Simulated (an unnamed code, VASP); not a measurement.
# VN (Uakitite): VASP beside the unnamed code, part 2 of 3

Aim: how closely do two programs agree when they are given the same cell, functional and k mesh?  The cell comes out of the VASP series on this material, whose earlier steps may have relaxed, scaled or displaced it; both programs get it as it stands.

VASP 6.6.1 and the unnamed code.

So far. Step 2 (VASP: single point, PBE with D3(BJ), DFT+U): At this level the cell is under a pressure of 26.6 GPa, so at these settings it is away from equilibrium.

**3. The unnamed code: single point, PBE with D3(BJ), DFT+U**

Level of this step: the unnamed code beside VASP: Kohn-Sham DFT, plane waves, PBE with D3(BJ), DFT+U (unnamed code).

The unnamed code runs on its default PAW (the set named soft_2) files.

The same cell, functional, mesh and smearing now go to the unnamed code, which takes its cutoff from its data sets.

File input.yaml:

```yaml
crystal:
  lattice:
    - [0.0, 2.064, 2.064]
    - [2.064, 0.0, 2.064]
    - [4.128, 4.128, 0.0]
  atoms:
    - { symbol: V, position: [0.0, 0.0, 0.0], spin: 2.0 }
    - { symbol: V, position: [0.0, 0.0, 0.5], spin: -2.0 }
    - { symbol: "N", position: [0.5, 0.5, 0.25] }
    - { symbol: "N", position: [0.5, 0.5, 0.75] }
hamiltonian:
  xc: pbe
  pseudopotentials: { kind: paw }
  dispersion: d3bj
  hubbard: { sites: [{ species: V, l: d, u_eff: 4.0 }] }
magnetization:
  spin_polarized: true
kpoints:
  mp_grid: { grid: [9, 9, 9] }
scf:
  occupations: { method: gaussian, width: 0.05 }
  n_extra_bands: 9
output:
  forces: true
  stress: true
  eigenvalues: true
```

Launch:

```
$ dft run input.yaml --threads 2 --pin off --max-ram 4608MiB --backend cpu --events-out ev --progress --plain --runs-dir out
```

Numbers of over 12 decimals in the logs are rounded to 6 here.

What it wrote:

```text
V: projections on atomic orbitals take those of the free atom [Ne] 3s2 3p6 3d3 4s2, of charge +0.00 (hamiltonian.pseudopotentials.projection_atoms); the dataset's partial waves leave at most 5.8e-7 of an orbital's norm unspanned inside its sphere
N: projections on atomic orbitals take those of the free atom [He] 2s2 2p3, of charge +0.00 (hamiltonian.pseudopotentials.projection_atoms); the dataset's partial waves leave at most 9.3e-9 of an orbital's norm unspanned inside its sphere
scf.n_extra_bands = 9 over 18 filled bands (N_el = 36.0): the run solves 27 bands
Engine: dft, aarch64-unknown-linux-gnu
Pseudopotentials: kind: paw
Pseudopotential: V, paw, valence charge 13, recommended cutoff 420 eV (normal), V.paw
Pseudopotential: N, paw, valence charge 5, recommended cutoff 420 eV (normal), N.paw
Functional definition: PBE
  parameter kappa = 0.804
  parameter beta = 0.066725
  exchange = pbe_x(kappa = kappa, mu = beta*pi^2/3)
  correlation = pbe_c(beta = beta)
Crystal: 4 atoms, lattice volume = 35.171 Å³
Basis set: ecut = 420 eV, 675 PW (Γ), exchange–correlation on 40×40×80 points (8 copies of the dense FFT grid, shifted against one another)
Bands: 27, of which v1, the nominal top of the filled ones, is band 18 counted from 1 (17 counted from 0)
Symmetry: 12 space group operations
Space group: R-3m (ITA 166), of the structure as read, at distance tolerance 3.3e-5 Å
Magnetic group: BNS 166.102 (UNI 1332), of the structure as read, at distance tolerance 3.3e-5 Å
k-points: 85 of 729
Non-local potential: V, projectors of the file, l = 0: 3, l = 1: 2, l = 2: 3, l = 3: 1
Non-local potential: N, projectors of the file, l = 0: 2, l = 1: 2, l = 2: 1
PAW form: soft (Blöchl's): semilocal exchange-correlation on the pseudo side does not see the compensation charge
PAW one-centre angular grid: V, 590 points (default); XC on 64 Gauss nodes
PAW one-centre angular grid: N, 110 points (default); XC on 64 Gauss nodes
Initial density: superposition of atomic densities (chi_scale 0.1, normalization cell, long waves kept (reshape's long-wave potential 0.00 eV rms))
Starting moments: Σ|m| = 4 μB on 2 of 4 sites
Starting magnetic order: antiferromagnet; a translation exchanges its spin sublattices: spin-degenerate at every k-point
Initial wavefunctions: pseudopotential atomic-orbital guess
Functional: x = pbe(κ = 0.804, μ = 0.219515), c = pbe(β = 0.066725)
SCF iter   1: F=—  HF=-6590.103402 eV  |F-HF|=—  |Δ(HF+E_count)|=         —  Δρ=5.80e-2 (↑5.80e-2 ↓5.80e-2)  dr2=3.30e0  dr2_m=3.96e-1  M=0.000 μB ∫|m|=3.679 μB  β_m=0.30  ethr=3.10e-3  ⟨swp⟩=3.8  Hψ=7911  notcnv=0  defer=3
preconditioner: auto → Kerker (q_TF=auto, 2.739 Å⁻¹)  [metal: Δε(μ)=0.008 eV  Ē_g=10.651 eV  σ=0.050 eV  W_gap=0.09  n_scr=16 (ndim 8)  ℏωp=28.0 eV  f_vac=0.000  D(μ)=3.00/eV (n_scr^D=28)]
spin=Collinear: Kerker preconditioning applied to the charge; magnetization (m = ρ↑ − ρ↓) channel mixes plain (no charge-response kernel on spin).
SCF iter   2: F=—  HF=-6590.133943 eV  |F-HF|=—  |Δ(HF+E_count)|=   3.05e-2  Δρ=3.14e-2 (↑3.14e-2 ↓3.14e-2)  dr2=5.98e-1  dr2_m=1.58e-1  M=0.000 μB ∫|m|=3.825 μB  β_m=0.30  ethr=3.10e-3  ⟨swp⟩=2.2  Hψ=3790  notcnv=0  defer=113
SCF iter   3: F=—  HF=-6590.415023 eV  |F-HF|=—  |Δ(HF+E_count)|=   2.81e-1  Δρ=2.17e-2 (↑2.17e-2 ↓2.17e-2)  dr2=1.30e-1  dr2_m=7.91e-2  M=0.000 μB ∫|m|=3.941 μB  β_m=1.00  ethr=1.66e-3  ⟨swp⟩=2.2  Hψ=3537  notcnv=0  defer=113
SCF iter   4: F=—  HF=-6590.743727 eV  |F-HF|=—  |Δ(HF+E_count)|=   3.29e-1  Δρ=1.23e-2 (↑1.23e-2 ↓1.23e-2)  dr2=1.64e-1  dr2_m=7.91e-3  M=0.000 μB ∫|m|=3.937 μB  β_m=0.30  ethr=3.62e-4  ⟨swp⟩=2.3  Hψ=4816  notcnv=0  defer=113
SCF iter   5: F=—  HF=-6590.845787 eV  |F-HF|=—  |Δ(HF+E_count)|=   1.02e-1  Δρ=6.31e-3 (↑6.31e-3 ↓6.31e-3)  dr2=1.00e-2  dr2_m=7.59e-3  M=0.000 μB ∫|m|=4.009 μB  β_m=1.00  ethr=3.62e-4  ⟨swp⟩=2.2  Hψ=3602  notcnv=0  defer=113
SCF iter   6: F=—  HF=-6590.958040 eV  |F-HF|=—  |Δ(HF+E_count)|=   1.12e-1  Δρ=6.19e-3 (↑6.19e-3 ↓6.19e-3)  dr2=1.07e-2  dr2_m=5.03e-3  M=0.000 μB ∫|m|=4.017 μB  β_m=1.00  ethr=2.78e-5  ⟨swp⟩=2.0  Hψ=4676  notcnv=0  defer=111
SCF iter   7: F=—  HF=-6591.068347 eV  |F-HF|=—  |Δ(HF+E_count)|=   1.10e-1  Δρ=5.85e-3 (↑5.85e-3 ↓5.85e-3)  dr2=3.33e-2  dr2_m=3.11e-3  M=0.000 μB ∫|m|=4.023 μB  β_m=1.00  ethr=2.78e-5  ⟨swp⟩=2.0  Hψ=4345  notcnv=0  defer=109
SCF iter   8: F=—  HF=-6591.166927 eV  |F-HF|=—  |Δ(HF+E_count)|=   9.86e-2  Δρ=5.12e-3 (↑5.12e-3 ↓5.12e-3)  dr2=7.17e-3  dr2_m=3.26e-3  M=0.000 μB ∫|m|=3.988 μB  β_m=0.30  ethr=2.78e-5  ⟨swp⟩=2.0  Hψ=4285  notcnv=0  defer=109
SCF iter   9: F=—  HF=-6591.256446 eV  |F-HF|=—  |Δ(HF+E_count)|=   8.95e-2  Δρ=4.99e-3 (↑4.99e-3 ↓4.99e-3)  dr2=4.34e-3  dr2_m=5.20e-3  M=0.000 μB ∫|m|=3.971 μB  β_m=0.30  ethr=1.99e-5  ⟨swp⟩=2.7  Hψ=3578  notcnv=0  defer=109
Mixer restart at iter 9: flushing history
spin-set hold released at iteration 9 (site moments contracting): the magnetisation degrees of freedom join the quasi-Newton model from the next iteration; the mixer history was flushed
[...]
SCF iter  13: F=—  HF=-6591.525661 eV  |F-HF|=—  |Δ(HF+E_count)|=   5.02e-4  Δρ=6.77e-4 (↑6.77e-4 ↓6.77e-4)  dr2=1.58e-4  dr2_m=5.97e-5  M=0.000 μB ∫|m|=3.859 μB  β_m=0.85  ethr=1.76e-6  ⟨swp⟩=2.1  Hψ=3614  notcnv=0  defer=105
SCF iter  14: F=—  HF=-6591.526199 eV  |F-HF|=—  |Δ(HF+E_count)|=   5.38e-4  Δρ=2.08e-4 (↑2.08e-4 ↓2.08e-4)  dr2=1.24e-5  dr2_m=5.86e-6  M=0.000 μB ∫|m|=3.852 μB  β_m=0.93  ethr=4.38e-7  ⟨swp⟩=2.0  Hψ=3427  notcnv=0  defer=105
SCF iter  15: F=—  HF=-6591.526248 eV  |F-HF|=—  |Δ(HF+E_count)|=   4.87e-5  Δρ=6.75e-5 (↑6.75e-5 ↓6.75e-5)  dr2=1.12e-6  dr2_m=7.41e-7  M=0.000 μB ∫|m|=3.849 μB  β_m=0.96  ethr=3.45e-8  ⟨swp⟩=2.1  Hψ=3690  notcnv=0  defer=105
SCF iter  16: F=—  HF=-6591.526251 eV  |F-HF|=—  |Δ(HF+E_count)|=   3.28e-6  Δρ=1.65e-5 (↑1.65e-5 ↓1.65e-5)  dr2=1.11e-7  dr2_m=3.77e-8  M=0.000 μB ∫|m|=3.849 μB  β_m=0.98  ethr=3.12e-9  ⟨swp⟩=2.0  Hψ=3306  notcnv=0  defer=105
SCF iter  17: F=-6591.526251 eV  HF=-6591.526251 eV  |F-HF|=1.01e-9  |Δ(HF+E_count)|=   1.48e-7  Δρ=1.88e-6 (↑1.88e-6 ↓1.88e-6)  dr2=3.21e-9  dr2_m=3.76e-10  M=0.000 μB ∫|m|=3.849 μB  ethr=2.78e-10  ⟨swp⟩=8.1  Hψ=7198  notcnv=0
SCF 1 converged in 17 iterations: F = -6591.526251 eV  dr2 = 3.21e-9
  greatest PAW one-centre occupation: 1.000 electrons in one spin orbital (limit 2), on the V atom at site 1 (counted from 0), in its partial waves of l = 0
Symmetry: 4 space group operations
k-points: 205 of 729
Initial density: read from a saved state, or passed on in memory by an earlier SCF of this step, an earlier step, the calling program or the single point that the run made first
Starting moments: Σ|m| = 4 μB on 2 of 4 sites; this step starts from the density that it was given
Initial wavefunctions: those read from a saved state, or passed on in memory by an earlier step or the calling program
the translation (0, 0, 0.5) carries every atom to within crystal.symmetry.tolerance of an atom of its element with the starting moment reversed, but both spin channels are solved: the run starts from a saved state that isn't shown to keep it, or this solve from the single point that its walk made first
iter 1 solved again at ethr=8.93e-12 eV; its pass at ethr=2.78e-6 eV (dr2=3.22e-9 eV) is discarded
SCF iter   1: F=—  HF=-6591.526251 eV  |F-HF|=—  |Δ(HF+E_count)|=         —  Δρ=1.88e-6 (↑1.88e-6 ↓1.88e-6)  dr2=3.22e-9  dr2_m=3.76e-10  M=0.000 μB ∫|m|=3.849 μB  ethr=8.93e-12  ⟨swp⟩=1.0  Hψ=51132  notcnv=0
preconditioner: auto → none  [insulator: Δε(μ)=0.562 eV  Ē_g=10.524 eV  σ=0.050 eV  W_gap=1.00  n_scr=16 (ndim 8)  ℏωp=28.0 eV  f_vac=0.000  D(μ)=0.00/eV (n_scr^D=0)  ε∞_Penn≈8.1]
SCF iter   2: F=—  HF=-6591.526251 eV  |F-HF|=—  |Δ(HF+E_count)|=   6.14e-8  Δρ=6.17e-5 (↑6.17e-5 ↓6.17e-5)  dr2=3.87e-6  dr2_m=1.23e-7  M=0.000 μB ∫|m|=3.849 μB  ethr=2.78e-6  ⟨swp⟩=1.0  Hψ=34324  notcnv=0
SCF iter   3: F=—  HF=-6591.526251 eV  |F-HF|=—  |Δ(HF+E_count)|=   6.16e-8  Δρ=7.93e-6 (↑7.93e-6 ↓7.93e-6)  dr2=8.07e-8  dr2_m=1.81e-9  M=0.000 μB ∫|m|=3.849 μB  ethr=2.78e-10  ⟨swp⟩=1.0  Hψ=23780  notcnv=0
SCF iter   4: F=-6591.526251 eV  HF=-6591.526251 eV  |F-HF|=1.43e-10  |Δ(HF+E_count)|=  1.92e-10  Δρ=5.69e-7 (↑5.69e-7 ↓5.69e-7)  dr2=2.73e-10  dr2_m=2.15e-11  M=0.000 μB ∫|m|=3.849 μB  ethr=2.76e-10  ⟨swp⟩=1.0  Hψ=23780  notcnv=0
SCF converged after 17 iterations
Magnetization: 0.0000 μB (18.0000 up, 18.0000 down)
Absolute magnetization: 3.8468 μB (∫|ρ↑−ρ↓|, with the PAW one-centre terms)
Spin contamination: 1.8390 ħ² per cell (⟨S²⟩ above its minimum at these occupations)
Per-site moments (μB) at R_I (Å): [(1.479941, 0.851400), (-1.479941, 0.851400), (5.6030651536492065e-18, 0.851400), (-2.5070268651444175e-17, 0.851400)]
Free energy (F): -6591.526251 eV
Harris-Foulkes:  -6591.526251 eV  (|F-HF|=1.01e-9)
Internal energy: -6591.526251 eV  (E = F + TS)
E sigma→0 (E₀):  -6591.526251 eV
Fermi energy:    17.667511 eV
--- Per-component energies (eV) ---
  E_band       = -204.900142
  E_kinetic    = 943.207366
  E_local      = -1930.151004  (includes V_loc(G=0)·N_el)
  E_nonlocal   = 1.457680
  E_hartree    = 853.140093
  E_xc         = -384.226710
  E_vxc        = -487.787626  (∫ρ·V_xc dr)
  E_hubbard    = 5.430425  (on-site DFT+U / exact-exchange correction)
  E_vhub       = -3.309714  (the Hubbard potential's part of the band-sum identity)
  E_paw        = -2481.685754  (= ΣΔE_a)
  E_vpaw       = -434.599081  (= ΣTr[D̂ρ^β])
  E_aug_tail   = 0.000689  (compensation charges beyond the density's cutoff)
  E_ewald      = -3596.871389
  E_disp       = -1.827649  (pairwise vdW)
  E_smearing   = -0.000000  (= −TS)
  E_closure    = 0.000000  (closes the sum)
  Σ components = -6591.526251   (vs F -6591.526251, Δ=0.00e0)
--- Forces (eV/Å), atoms counted from 1 ---
  atom   1  V     -0.00000000     0.00000000     0.00000000
  atom   2  V      0.00000000     0.00000000     0.00000000
  atom   3  N     -0.00000000    -0.00000000     0.00000000
  atom   4  N      0.00000000     0.00000000    -0.00000000
  max |Σ_I F_I| component: 0.00e0 eV/Å
--- Stress (GPa, compression-positive) ---
       21.471185      -1.373278       1.373278
       -1.373278      21.471185       1.373278
        1.373278       1.373278      21.471185
  P = ⅓ Tr σ = 21.4712 GPa (214.712 kbar)
--- Band table (eV; the first three rows and the last of 170) ---
  k-point 0 ↑: bands = [... 14 lower, 15.1266, 16.5918, 16.5918, 16.5945, 17.9448, 18.9145, 18.9145, 20.9915, ... 5 higher]
  k-point 1 ↑: bands = [... 14 lower, 15.1221, 16.2111, 16.3382, 16.3382, 18.1319, 19.2289, 19.2289, 20.8558, ... 5 higher]
  k-point 2 ↑: bands = [... 14 lower, 15.0727, 15.3928, 15.8592, 15.8592, 18.4170, 19.9145, 19.9145, 20.5421, ... 5 higher]
  k-point 84 ↓: bands = [... 14 lower, 13.3818, 13.4685, 16.8884, 17.2370, 19.0491, 20.5520, 21.3118, 21.4855, ... 5 higher]
Occupation matrices written to <dir>
```

Elapsed: 74 s, on 2 threads of Arm Neoverse N1, shared host; peak memory 1.3 GiB; 2.4 min of CPU time.

The run ends at a pressure of 21.47 GPa.

**4. Differences**

Known differences besides the PAW data sets themselves: U acts on the PAW sphere in VASP and on atomic orbitals in the unnamed code, so only states and trends compare; the cutoff is 420 eV in the unnamed code and 520 eV in VASP; site moments are counted in spheres of each program's own size. Total energies have different zeros and are not compared.

Both answers:

```
              quantity  unnamed  VASP  difference
        pressure (GPa)   21.47  26.58       -5.11
gap on the k mesh (eV)   0.562  0.466      +0.096
     moment on V1 (μB)    1.48   1.76       -0.28
     moment on V2 (μB)   -1.48  -1.76       +0.28
```

The unnamed code's pressure holds a Pulay correction of 0.63 GPa; VASP's holds none.

**5. VASP: band structure, PBE with D3(BJ), DFT+U**

The same path points are solved in both programs, so levels can be compared one by one. The cell compared in this pair holds 38.58 Å³, against 35.17 Å³ for the pair before.

File INCAR:

```
SYSTEM = VN
PREC = Accurate
ENCUT = 520
EDIFF = 1E-06
NELM = 100
ISMEAR = 0
SIGMA = 0.05
LREAL = .FALSE.
ALGO = Normal
GGA = PE
IVDW = 12
NBANDS = 34
ISPIN = 2
MAGMOM = 1.819 -1.819 0 0
LDAU = .TRUE.
LDAUTYPE = 2
LDAUL = 2 -1
LDAUU = 4 0
LDAUJ = 0 0
LDAUPRINT = 1
LASPH = .TRUE.
LMAXMIX = 4
LORBIT = 11
LWAVE = .FALSE.
LCHARG = .FALSE.
KPAR = 4
```

File POSCAR:

```
VN
1.0
    0.0000000000      2.1362288935      2.1362288935
    2.1362288935      0.0000000000      2.1362288935
    4.2420564755      4.2420564755      0.0304013115
V N
2 2
Direct
    0.0000000000      0.0000000000      0.0000000000
    0.0000000000      0.0000000000      0.5000000000
    0.5000000000      0.5000000000      0.2500000000
    0.5000000000      0.5000000000      0.7500000000
```

File KPOINTS:

```
Automatic mesh
0
Gamma
9 9 9
0 0 0
```

File KPOINTS_OPT:

```
Line mode
16
Line-mode
Reciprocal
  0.00000000   0.00000000   0.00000000 GAMMA
  0.00000000   0.50000000   0.50000000 L

  0.00000000   0.50000000   0.50000000 L
 -0.37590390   0.31204805   0.12409610 B1

 -0.31204805   0.31204805   0.50000000 B
  0.00000000   0.00000000   0.50000000 Z

  0.00000000   0.00000000   0.50000000 Z
  0.00000000   0.00000000   0.00000000 GAMMA

  0.00000000   0.00000000   0.00000000 GAMMA
 -0.34397598   0.34397598   0.00000000 X

 -0.34397598   0.31204805   0.31204805 Q
 -0.50000000   0.00000000   0.00000000 F

 -0.50000000   0.00000000   0.00000000 F
 -0.46807207   0.00000000   0.18795195 P1

 -0.46807207   0.00000000   0.18795195 P1
  0.00000000   0.00000000   0.50000000 Z

  0.00000000   0.50000000   0.50000000 L
  0.00000000   0.46807207   0.81204805 P
```

Potentials, in the order of the species: V_sv and N (PBE family, release 64).

Launch:

```
$ mpirun -np 4 vasp_std
```

What it wrote:

```text
[... set-up lines as in an earlier step ...]
 entering main loop
       N       E                     dE             d eps       ncg     rms          rms(c)
DAV:   1     0.428893967855E+03    0.42889E+03   -0.18694E+04 11584   0.120E+03
DAV:   2    -0.172628728801E+02   -0.44616E+03   -0.42044E+03 12068   0.404E+02
DAV:   3    -0.412853306930E+02   -0.24022E+02   -0.23573E+02 12964   0.103E+02
DAV:   4    -0.415601225438E+02   -0.27479E+00   -0.27387E+00 12426   0.115E+01
[...]
DAV:  18    -0.321892610454E+02   -0.14575E-04   -0.20083E-05 11820   0.246E-02    0.592E-03
DAV:  19    -0.321892623676E+02   -0.13222E-05   -0.26467E-06  9926   0.847E-03    0.316E-03
DAV:  20    -0.321892623700E+02   -0.24074E-08   -0.24883E-07  5910   0.314E-03
   1 F= -.33848940E+02 E0= -.33848940E+02  d E =-.157530E-16  mag=    -0.0000
 Start KPOINTS_OPT (optional k-point list driver)
k-point batch [1-85\144]
       N       E                     dE             ncg
DAV:   1    -0.181917431653E+04   -0.80032E+05    11584
DAV:   2    -0.386268834306E+05   -0.36808E+05    12094
DAV:   3    -0.404126693574E+05   -0.17858E+04    13458
DAV:   4    -0.404312086157E+05   -0.18539E+02    12250
DAV:   5    -0.404313350628E+05   -0.12645E+00    12126
DAV:   6    -0.404313371442E+05   -0.20814E-02    12252
DAV:   7    -0.404313371957E+05   -0.51423E-04     9522
DAV:   8    -0.404313371970E+05   -0.13564E-05     7862
DAV:   9    -0.404313371972E+05   -0.19232E-06     6608
k-point batch [86-144\144]
       N       E                     dE             ncg
DAV:   1     0.209133849528E+05   -0.79744E+05     8024
DAV:   2    -0.454837082291E+04   -0.25462E+05     8524
DAV:   3    -0.575394584498E+04   -0.12056E+04     8722
DAV:   4    -0.576572886691E+04   -0.11783E+02     8658
DAV:   5    -0.576580803902E+04   -0.79172E-01     8638
DAV:   6    -0.576580925643E+04   -0.12174E-02     8760
DAV:   7    -0.576580928409E+04   -0.27664E-04     6840
DAV:   8    -0.576580928477E+04   -0.68424E-06     5366
```

Hardware: 4 MPI ranks of AMD EPYC 7R43 (Zen 3), shared host.

From OUTCAR (step 5):

```text
 Edisp (eV)   -1.65968

  Total      -0.00101    -0.00101    -0.00101    -0.00111     0.00111     0.00111
  in kB      -0.04201    -0.04201    -0.04201    -0.04599     0.04599     0.04599
  external pressure =       -0.04 kB  Pullay stress =        0.00 kB

 POSITION                                       TOTAL-FORCE (eV/Angst)
 -----------------------------------------------------------------------------------
      0.00000      0.00000      0.00000         0.000000     -0.000000      0.000000
      2.12103      2.12103      0.01520        -0.000000     -0.000000      0.000000
      2.12863      2.12863      2.14383         0.000000      0.000000     -0.000000
      4.24966      4.24966      2.15903         0.000000      0.000000      0.000000
 -----------------------------------------------------------------------------------
    total drift:                                0.000000     -0.000000     -0.000000

  FREE ENERGIE OF THE ION-ELECTRON SYSTEM (eV)
  ---------------------------------------------------
  free  energy   TOTEN  =       -33.8489400203 eV

  energy  without entropy=      -33.8489400203  energy(sigma->0) =      -33.84894002

 magnetization (x)
# of ion       s       p       d       tot
------------------------------------------
    1        0.017   0.021   1.781   1.819
    2       -0.017  -0.021  -1.781  -1.819
    3        0.000   0.000   0.000   0.000
    4        0.000   0.000   0.000   0.000
--------------------------------------------------
tot          0.000   0.000   0.000   0.000

[... 3 further parts left out ...]
[key lines of the parts left out:]
E-fermi :   9.8326
```

The run ends at a pressure of 0.00 GPa.

**6. The unnamed code: band structure, PBE with D3(BJ), DFT+U**

The same cell, functional, mesh and smearing now go to the unnamed code, which takes its cutoff from its data sets.

The cell comes out of the VASP series on this material, whose earlier steps may have relaxed, scaled or displaced it; both programs get it as it stands.

File input.yaml:

```yaml
crystal:
  lattice:
    - [0.0, 2.1362288935, 2.1362288935]
    - [2.1362288935, 0.0, 2.1362288935]
    - [4.2420564755, 4.2420564755, 0.0304013115]
  atoms:
    - { symbol: V, position: [0.0, 0.0, 0.0], spin: 1.819 }
    - { symbol: V, position: [0.0, 0.0, 0.5], spin: -1.819 }
    - { symbol: "N", position: [0.5, 0.5, 0.25] }
    - { symbol: "N", position: [0.5, 0.5, 0.75] }
hamiltonian:
  xc: pbe
  pseudopotentials: { kind: paw }
  dispersion: d3bj
  hubbard: { sites: [{ species: V, l: d, u_eff: 4.0 }] }
magnetization:
  spin_polarized: true
kpoints:
  mp_grid: { grid: [9, 9, 9] }
  band_path:
    path:
      - [0.0, 0.0, 0.0]
      - [0.0, 0.13333, 0.13333]
      - [0.0, 0.3, 0.3]
      - [0.0, 0.46667, 0.46667]
      - [-0.07518, 0.46241, 0.42482]
      - [-0.20048, 0.39976, 0.29952]
      - [-0.32578, 0.33711, 0.17422]
      - [-0.27044, 0.27044, 0.5]
      - [-0.16643, 0.16643, 0.5]
      - [-0.06241, 0.06241, 0.5]
      - [0.0, 0.0, 0.46667]
      - [0.0, 0.0, 0.3]
      - [0.0, 0.0, 0.13333]
      - [0.0, 0.0, 0.0]
      - [-0.11466, 0.11466, 0.0]
      - [-0.20639, 0.20639, 0.0]
      - [-0.32104, 0.32104, 0.0]
      - [-0.37518, 0.24964, 0.24964]
      - [-0.42719, 0.14562, 0.14562]
      - [-0.4792, 0.04161, 0.04161]
      - [-0.49574, 0.0, 0.02506]
      - [-0.4851, 0.0, 0.08771]
      - [-0.47446, 0.0, 0.15036]
      - [-0.43687, 0.0, 0.20876]
      - [-0.28084, 0.0, 0.31277]
      - [-0.12482, 0.0, 0.41679]
      - [0.0, 0.5, 0.5]
      - [0.0, 0.48936, 0.60402]
      - [0.0, 0.47871, 0.70803]
      - [0.0, 0.46807, 0.81205]
    npoints: 1
scf:
  occupations: { method: gaussian, width: 0.05 }
  n_extra_bands: 11
output:
  forces: true
  stress: true
  eigenvalues: true
```

Launch:

```
$ dft run input.yaml --threads 2 --pin off --max-ram 4608MiB --backend cpu --events-out ev --progress --plain --runs-dir out
```

What it wrote:

```text
[...]
Crystal: 4 atoms, lattice volume = 38.578 Å³
Basis set: ecut = 420 eV, 719 PW (Γ), exchange–correlation on 48×48×90 points (8 copies of the dense FFT grid, shifted against one another)
Bands: 29, of which v1, the nominal top of the filled ones, is band 18 counted from 1 (17 counted from 0)
Symmetry: 12 space group operations
[...]
k-point 1 ↑: bands = [... 14 lower, 13.1771, 14.6180, 14.6473, 14.6473, 16.4457, 17.3311, 17.3311, 18.8421, ... 7 higher]
  k-point 2 ↑: bands = [... 14 lower, 13.1773, 13.8598, 14.1775, 14.1775, 16.6519, 17.9349, 17.9349, 18.5693, ... 7 higher]
  k-point 84 ↓: bands = [... 14 lower, 12.0184, 12.1104, 14.8059, 15.1595, 17.1229, 18.5584, 19.0790, 19.2058, ... 7 higher]
Occupation matrices written to <dir>
[key lines of the parts left out:]
SCF converged after 22 iterations
Magnetization: 0.0000 μB (18.0000 up, 18.0000 down)
Free energy (F): -6591.697641 eV
Fermi energy:    15.837165 eV
P = ⅓ Tr σ = -3.6381 GPa (-36.381 kbar)
```

The job ended after 97 s (2 threads; peak memory 1.3 GiB).

**7. Comparison**

Compared:

```
         quantity  unnamed  VASP  difference
   pressure (GPa)   -3.64   0.00       -3.63
moment on V1 (μB)    1.57   1.82       -0.25
moment on V2 (μB)   -1.57  -1.82       +0.25
```

The unnamed code's pressure holds a Pulay correction of 0.56 GPa; VASP's holds none.

(Part 2 of 3 ends here.)

[Lines on the potential files, build, host, timing and source positions are cut from VASP's logs without a mark.]

[Logs are printed without paths, hosts, clocks, repeated set-up lines and the standing remarks that a program may print on its own settings, such as how far it seeks lower states.]

[Hosts, paths, dates, database ids (printed as entryN), source tags and the programs' standing remarks are cut or masked in the printed files.]
